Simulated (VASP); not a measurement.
# A VASP study of Bi2Te2Se (r2SCAN): structure first, properties next, part 3 of 3

Aim: relax Bi2Te2Se with r2SCAN, compute its properties on that cell and hold them against experiment. The start is a computed cell from the Materials Project.

VASP 6.6.1; r2SCAN; plane waves and PAW (Bi_d, Te, Se).

So far, gap on the k-mesh (eV): step 2 (relaxing cell and atoms (r2SCAN)) 0.716; step 3 (density, ELF and potential (r2SCAN)) 0.716. The relaxed cell has a = 4.324, c = 31.749 Å (conventional setting).

**5. Total and projected DOS (r2SCAN)**

A density of states needs more k-points than a total energy; ISMEAR = -5 takes tetrahedra, and LORBIT projects the states on the PAW spheres. The mesh is finer than in the run before.

File INCAR:

```
SYSTEM = Bi2Te2Se
PREC = Accurate
ENCUT = 400
EDIFF = 1E-06
NELM = 100
ISMEAR = -5
SIGMA = 0.05
LREAL = .FALSE.
ALGO = Normal
METAGGA = R2SCAN
LASPH = .TRUE.
NBANDS = 39
LORBIT = 11
LWAVE = .FALSE.
LCHARG = .FALSE.
KPAR = 4
NEDOS = 2001
```

File POSCAR:

```
Bi2Te2Se
1.0
    2.1619484089      1.2482014959     10.5829682072
   -2.1619484089      1.2482014959     10.5829682072
    0.0000000000     -2.4964029917     10.5829682072
Bi Te Se
2 2 1
Direct
    0.6081859505      0.6081859505      0.6081859505
    0.3918140495      0.3918140495      0.3918140495
    0.2196261693      0.2196261693      0.2196261693
    0.7803738307      0.7803738307      0.7803738307
    0.0000000000      0.0000000000      0.0000000000
```

File KPOINTS:

```
Automatic mesh
0
Gamma
9 9 9
0 0 0
```

The projector-augmented-wave data sets are Bi_d, Te and Se (PBE family, release 64).

Launch:

```bash
> mpirun -np 4 vasp_std
```

What it wrote:

```text
[... set-up lines as in an earlier step ...]
 entering main loop
       N       E                     dE             d eps       ncg     rms          rms(c)
DAV:   1     0.236345036754E+03    0.23635E+03   -0.19191E+04  6630   0.102E+03
DAV:   2    -0.149439406515E+03   -0.38578E+03   -0.36447E+03  6929   0.297E+02
DAV:   3    -0.192334768556E+03   -0.42895E+02   -0.41736E+02  8307   0.116E+02
DAV:   4    -0.194094025420E+03   -0.17593E+01   -0.17524E+01  7993   0.259E+01
DAV:   5    -0.194170535790E+03   -0.76510E-01   -0.76504E-01  9346   0.496E+00    0.606E+00
DAV:   6    -0.183785747385E+03    0.10385E+02   -0.26981E+00  8241   0.158E+01    0.494E+00
DAV:   7    -0.183825625611E+03   -0.39878E-01   -0.52016E-01  7938   0.287E+00    0.212E+00
DAV:   8    -0.183842699162E+03   -0.17074E-01   -0.31943E-02  7611   0.137E+00    0.821E-01
DAV:   9    -0.183847369877E+03   -0.46707E-02   -0.82137E-03  7839   0.544E-01    0.169E-01
DAV:  10    -0.183847436580E+03   -0.66703E-04   -0.81792E-04  8356   0.199E-01    0.115E-01
DAV:  11    -0.183847569343E+03   -0.13276E-03   -0.69399E-04  7709   0.166E-01    0.577E-02
DAV:  12    -0.183847544925E+03    0.24418E-04   -0.80428E-05  7770   0.685E-02    0.190E-02
DAV:  13    -0.183847548051E+03   -0.31264E-05   -0.32574E-05  8502   0.442E-02    0.440E-03
DAV:  14    -0.183847547396E+03    0.65473E-06   -0.20463E-06  5714   0.108E-02
   1 F= -.18384755E+03 E0= -.18384755E+03  d E =0.000000E+00
```

The job ended after 39 min (4 MPI ranks of AMD EPYC 7R43, shared host; peak memory 4.1 GiB; 2.6 h of CPU time).

From OUTCAR (step 5):

```text
The static configuration has the point symmetry D_3d.

 Found     85 irreducible k-points:

   k-points           NKPTS =     85   k-points in BZ     NKDIM =     85   number of bands    NBANDS=     39

   NELECT =      48.0000    total number of electrons

 E-fermi :   4.6512

 k-point     1 :       0.0000    0.0000    0.0000
  band No.  band energies     occupation
    ...
     20       3.5006      2.00000
     21       3.5006      2.00000
     22       3.9056      2.00000
     23       3.9056      2.00000
     24       4.6356      2.00000
     25       5.3497      0.00000
     26       6.1430      0.00000
     27       6.1430      0.00000
     28       7.0712      0.00000
     29       7.3460      0.00000
    ...

 k-point     2 :       0.1111   -0.0000    0.0000
  band No.  band energies     occupation
    ...
     20       3.4442      2.00000
     21       3.5257      2.00000
     22       3.7694      2.00000
     23       3.7789      2.00000
     24       4.2814      2.00000
     25       6.0247      0.00000
     26       6.4653      0.00000
     27       6.6249      0.00000
     28       7.0634      0.00000
     29       7.4200      0.00000
    ...

  Total        0.0457037      0.0457037      0.0260592      0.0000000      0.0000000      0.0000000
  in kB        0.4273397      0.4273397      0.2436589      0.0000000      0.0000000      0.0000000
  external PRESSURE =       0.3661127 kB  Pullay stress =       0.0000000 kB

 POSITION                                       TOTAL-FORCE (eV/Angst)
 -----------------------------------------------------------------------------------
      0.00000      0.00000     19.30924         0.000000     -0.000000     -0.015410
      0.00000      0.00000     12.43967         0.000000      0.000000      0.015410
      0.00000      0.00000      6.97289         0.000000     -0.000000     -0.003302
      0.00000      0.00000     24.77601         0.000000      0.000000      0.003302
      0.00000      0.00000      0.00000         0.000000     -0.000000      0.000000
 -----------------------------------------------------------------------------------
    total drift:                                0.000000      0.000000      0.000000

  FREE ENERGIE OF THE ION-ELECTRON SYSTEM (eV)
  ---------------------------------------------------
  free  energy   TOTEN  =      -183.8475473963 eV

  energy  without entropy=     -183.8475473963  energy(sigma->0) =     -183.84754740

 total charge
# of ion       s       p       d       tot
------------------------------------------
    1        1.580   1.080   9.943  12.603
    2        1.580   1.080   9.943  12.603
    3        1.399   1.970   0.021   3.390
    4        1.399   1.970   0.021   3.390
    5        1.470   2.360   0.019   3.849
--------------------------------------------------
tot          7.427   8.459  19.947  35.834

[... 6 parts as in an earlier step ...]

[... 6 further parts left out ...]
```

Numbers from this step:

```yaml
bands: 39
irreducible_k_points: 85
free_energy_toten: -183.8475 eV
fermi_energy: 4.651 eV
pressure: 0.03661 GPa
gap_on_the_k_mesh: 0.7141 eV
least_direct_gap_on_the_k_mesh: 0.7141 eV
```

The density of states has structure finer than the step of the table below, so its rows give means over 1 eV, whole bins alone (the curve runs from -12.0 to 5.72 eV). Peaks (eV: height): total -1.2: 5.53, -1.0: 6.62, -0.6: 6.25, 2.3: 5.48; Te p -2.2: 1.21, -1.2: 1.50, -0.9: 1.82, -0.6: 1.77; Bi p -3.2: 0.863, 1.9: 1.53, 2.3: 1.67, 3.8: 1.58; Se p -3.2: 0.689, -1.0: 1.21, -0.6: 1.04, 3.8: 0.771; Bi s -11.4: 1.76, -9.9: 1.05, -0.6: 0.429.

States under -12.0 eV and over 5.7 eV are left out. Density of states against energy, zero at the valence-band top; means over each step; 7 of 8 lines; values in states/eV/cell:

```csv
energy (eV),total,Te p,Bi p,Se p,Bi s,Te s,Te d
-11,1.60,0.0153,0.0140,0.00543,0.585,0.406,0.00141
-10,2.48,0.0166,0.0289,0.0117,0.716,1.01,0.00183
-9,1.34,0.00889,0.0122,0.0104,0.480,0.464,7.2e-4
-8,0.131,0.00113,5.5e-4,3.7e-4,0.0519,0.0388,0
-7,0,0,0,0,0,0,0
-6,0,0,0,0,0,0,0
-5,0.867,0.0844,0.146,0.124,4.4e-4,0.00959,0.00152
-4,2.41,0.288,0.401,0.351,0.00951,0.0179,0.00517
-3,4.58,0.806,0.718,0.527,0.0327,0.0454,0.0103
-2,3.93,0.962,0.555,0.330,0.0416,0.0351,0.0101
-1,5.25,1.45,0.200,0.861,0.177,0.0195,0.00810
0,0.911,0.276,0.0344,0.120,0.0664,0.00454,8.3e-4
1,0.347,0.0457,0.0972,0.00261,0.00517,0.0107,0.00355
2,4.17,0.663,1.25,0.0457,0.0246,0.0617,0.0532
3,3.57,0.493,1.13,0.255,0.0208,0.0505,0.0565
4,3.42,0.381,0.965,0.503,0.00784,0.0371,0.0682
5,1.93,0.129,0.200,0.127,0.00263,0.00628,0.0674
```

The gap on this mesh is 0.71 eV. In the top eV of the valence band the largest shares in the PAW spheres are Te p 29 %, Se p 16 % and Bi s 6 %; in the lowest eV of the conduction band, Bi p 29 % and Te p 14 %. The rest lies in smaller channels or between the spheres.

**6. Zone-centre phonons (r2SCAN)**

Zone-centre modes test whether the atoms sit at a minimum within this cell. IBRION = 6 takes the force constants from differences of forces between displaced cells, so the forces must be tight.

File INCAR:

```
SYSTEM = Bi2Te2Se
PREC = Accurate
ENCUT = 400
EDIFF = 1E-08
NELM = 100
ISMEAR = 0
SIGMA = 0.05
LREAL = .FALSE.
ALGO = Normal
METAGGA = R2SCAN
LASPH = .TRUE.
NBANDS = 30
LORBIT = 11
LWAVE = .FALSE.
LCHARG = .FALSE.
KPAR = 4
IBRION = 6
NFREE = 2
POTIM = 0.015
ISIF = 2
NSW = 1
```

POSCAR is that of step 5.

File KPOINTS:

```
Automatic mesh
0
Gamma
6 6 6
0 0 0
```

Launch:

```bash
> mpirun -np 4 vasp_std
```

What it wrote:

```text
[... set-up lines as in an earlier step ...]
 entering main loop
       N       E                     dE             d eps       ncg     rms          rms(c)
DAV:   1     0.239787126475E+03    0.23979E+03   -0.19980E+04  1936   0.133E+03
DAV:   2    -0.150686367575E+03   -0.39047E+03   -0.37597E+03  2100   0.365E+02
DAV:   3    -0.192366015044E+03   -0.41680E+02   -0.40337E+02  2442   0.138E+02
DAV:   4    -0.194108852913E+03   -0.17428E+01   -0.17348E+01  2278   0.305E+01
[...]
DAV:  18    -0.183849393955E+03    0.12426E-07   -0.42390E-09  1134   0.480E-04    0.129E-04
DAV:  19    -0.183849393976E+03   -0.21058E-07   -0.11277E-09  1116   0.326E-04    0.364E-05
DAV:  20    -0.183849393979E+03   -0.28249E-08   -0.33021E-10  1086   0.153E-04
   1 F= -.18384939E+03 E0= -.18384939E+03  d E =-.186783E-15
 Found     6 degrees of freedom:
 Finite differences POTIM= 0.01500 DOF=   6
[...]
N       E                     dE             d eps       ncg     rms          rms(c)
DAV:   1    -0.183841528128E+03    0.78658E-02   -0.16119E+00  7502   0.590E+00    0.991E-02
DAV:   2    -0.183849035009E+03   -0.75069E-02   -0.40587E-02  8908   0.146E+00    0.492E-02
DAV:   3    -0.183849084832E+03   -0.49823E-04   -0.75137E-04  8444   0.248E-01    0.304E-02
DAV:   4    -0.183849094448E+03   -0.96160E-05   -0.66849E-05  8870   0.944E-02    0.142E-02
DAV:   5    -0.183849099398E+03   -0.49508E-05   -0.13002E-05  9762   0.303E-02    0.454E-03
DAV:   6    -0.183849099830E+03   -0.43163E-06   -0.10350E-06  7944   0.116E-02    0.212E-03
 hard stop encountered!  aborting job ...
 -----------------------------------------------------------------------------
|                                                                             |
|           W    W    AA    RRRRR   N    N  II  N    N   GGGG   !!!           |
|           W    W   A  A   R    R  NN   N  II  NN   N  G    G  !!!           |
|           W    W  A    A  R    R  N N  N  II  N N  N  G       !!!           |
|           W WW W  AAAAAA  RRRRR   N  N N  II  N  N N  G  GGG   !            |
|           WW  WW  A    A  R   R   N   NN  II  N   NN  G    G                |
|           W    W  A    A  R    R  N    N  II  N    N   GGGG   !!!           |
|                                                                             |
|     The electronic self-consistency was not achieved in the given           |
|     number of steps (NELM). The forces and other quantities evaluated       |
|     might not be reliable so examine the results carefully. If you find     |
|     spurious results, we suggest increasing NELM, if you were close to      |
|     convergence or switching to a different ALGO or adjusting the           |
|     density mixing parameters otherwise.                                    |
|                                                                             |
 -----------------------------------------------------------------------------

 soft stop encountered!  aborting job ...
```

Elapsed: 35 min, on 4 MPI ranks.

The run was stopped at its time limit, by a STOPCAR file.

More ranks or a longer limit would be the way on.

**7. Outcome**

| Property | Result |
| --- | --- |
| relaxed volume | 34.27 Å³/atom |
| relaxed conventional cell a, b, c | 4.324, 4.324, 31.749 Å; angles 90.0, 90.0, 120.0° |
| space group after relaxing, within 0.02 Å | R-3m (No. 166) |
| gap among the points of the DOS mesh alone, an upper bound | 0.714 eV |

With r2SCAN, Bi2Te2Se relaxes to 34.27 Å³/atom in space group R-3m (held by the symmetry of the run). Not obtained: bands along the symmetry lines (r2SCAN), because the run hit its time limit. Not obtained: zone-centre phonons (r2SCAN), because the run hit its time limit. Spin-orbit coupling is left out, and with elements this heavy it would split and shift bands near the edges, and it can change the kind of a small gap. The bonds form layers, and without a dispersion term the spacing between them, and what depends on it, is unreliable. No search among competing phases was made, and a listed structure need not be the one stable at ambient conditions. All values are for a static lattice at zero temperature.

Calculation against experiment:

| quantity | measured | r2SCAN |
| --- | --- | --- |
| lattice constant a (Å) | 4.3067 | 4.324 (+0.4 %) |
| lattice constant c (Å) | 30.0509 | 31.749 (+5.7 %) |

Measured values from arxiv:1112.1648 (2011).

How well it matches: The lattice constant a is off by +0.4 %: good agreement. The lattice constant c is off by +5.7 %: a clear miss. The grades are ours: good and fair within 0.7 and 1.5 % for the lattice constant a and 0.8 and 2 % for the lattice constant c. Zero-point motion and thermal expansion (measured at up to 300 K) are not in the computed lattice constants. As a rule both would widen the computed cell, so the excess over experiment is if anything larger than shown.

[Lines on the potential files, build, host, timing and source positions are cut from VASP's logs without a mark.]

[Logs are printed without paths, hosts, clocks, repeated set-up lines and the standing remarks that a program may print on its own settings, such as how far it seeks lower states.]

[Hosts, paths, dates, database ids (printed as entryN), source tags and the programs' standing remarks are cut or masked in the printed files.]

[A measured line is paired with the nearest computed mode of its activity, which favours agreement.]

[In band tables of VASP the shares of atoms and orbitals are scaled to a sum of 1 inside the atoms' spheres.]
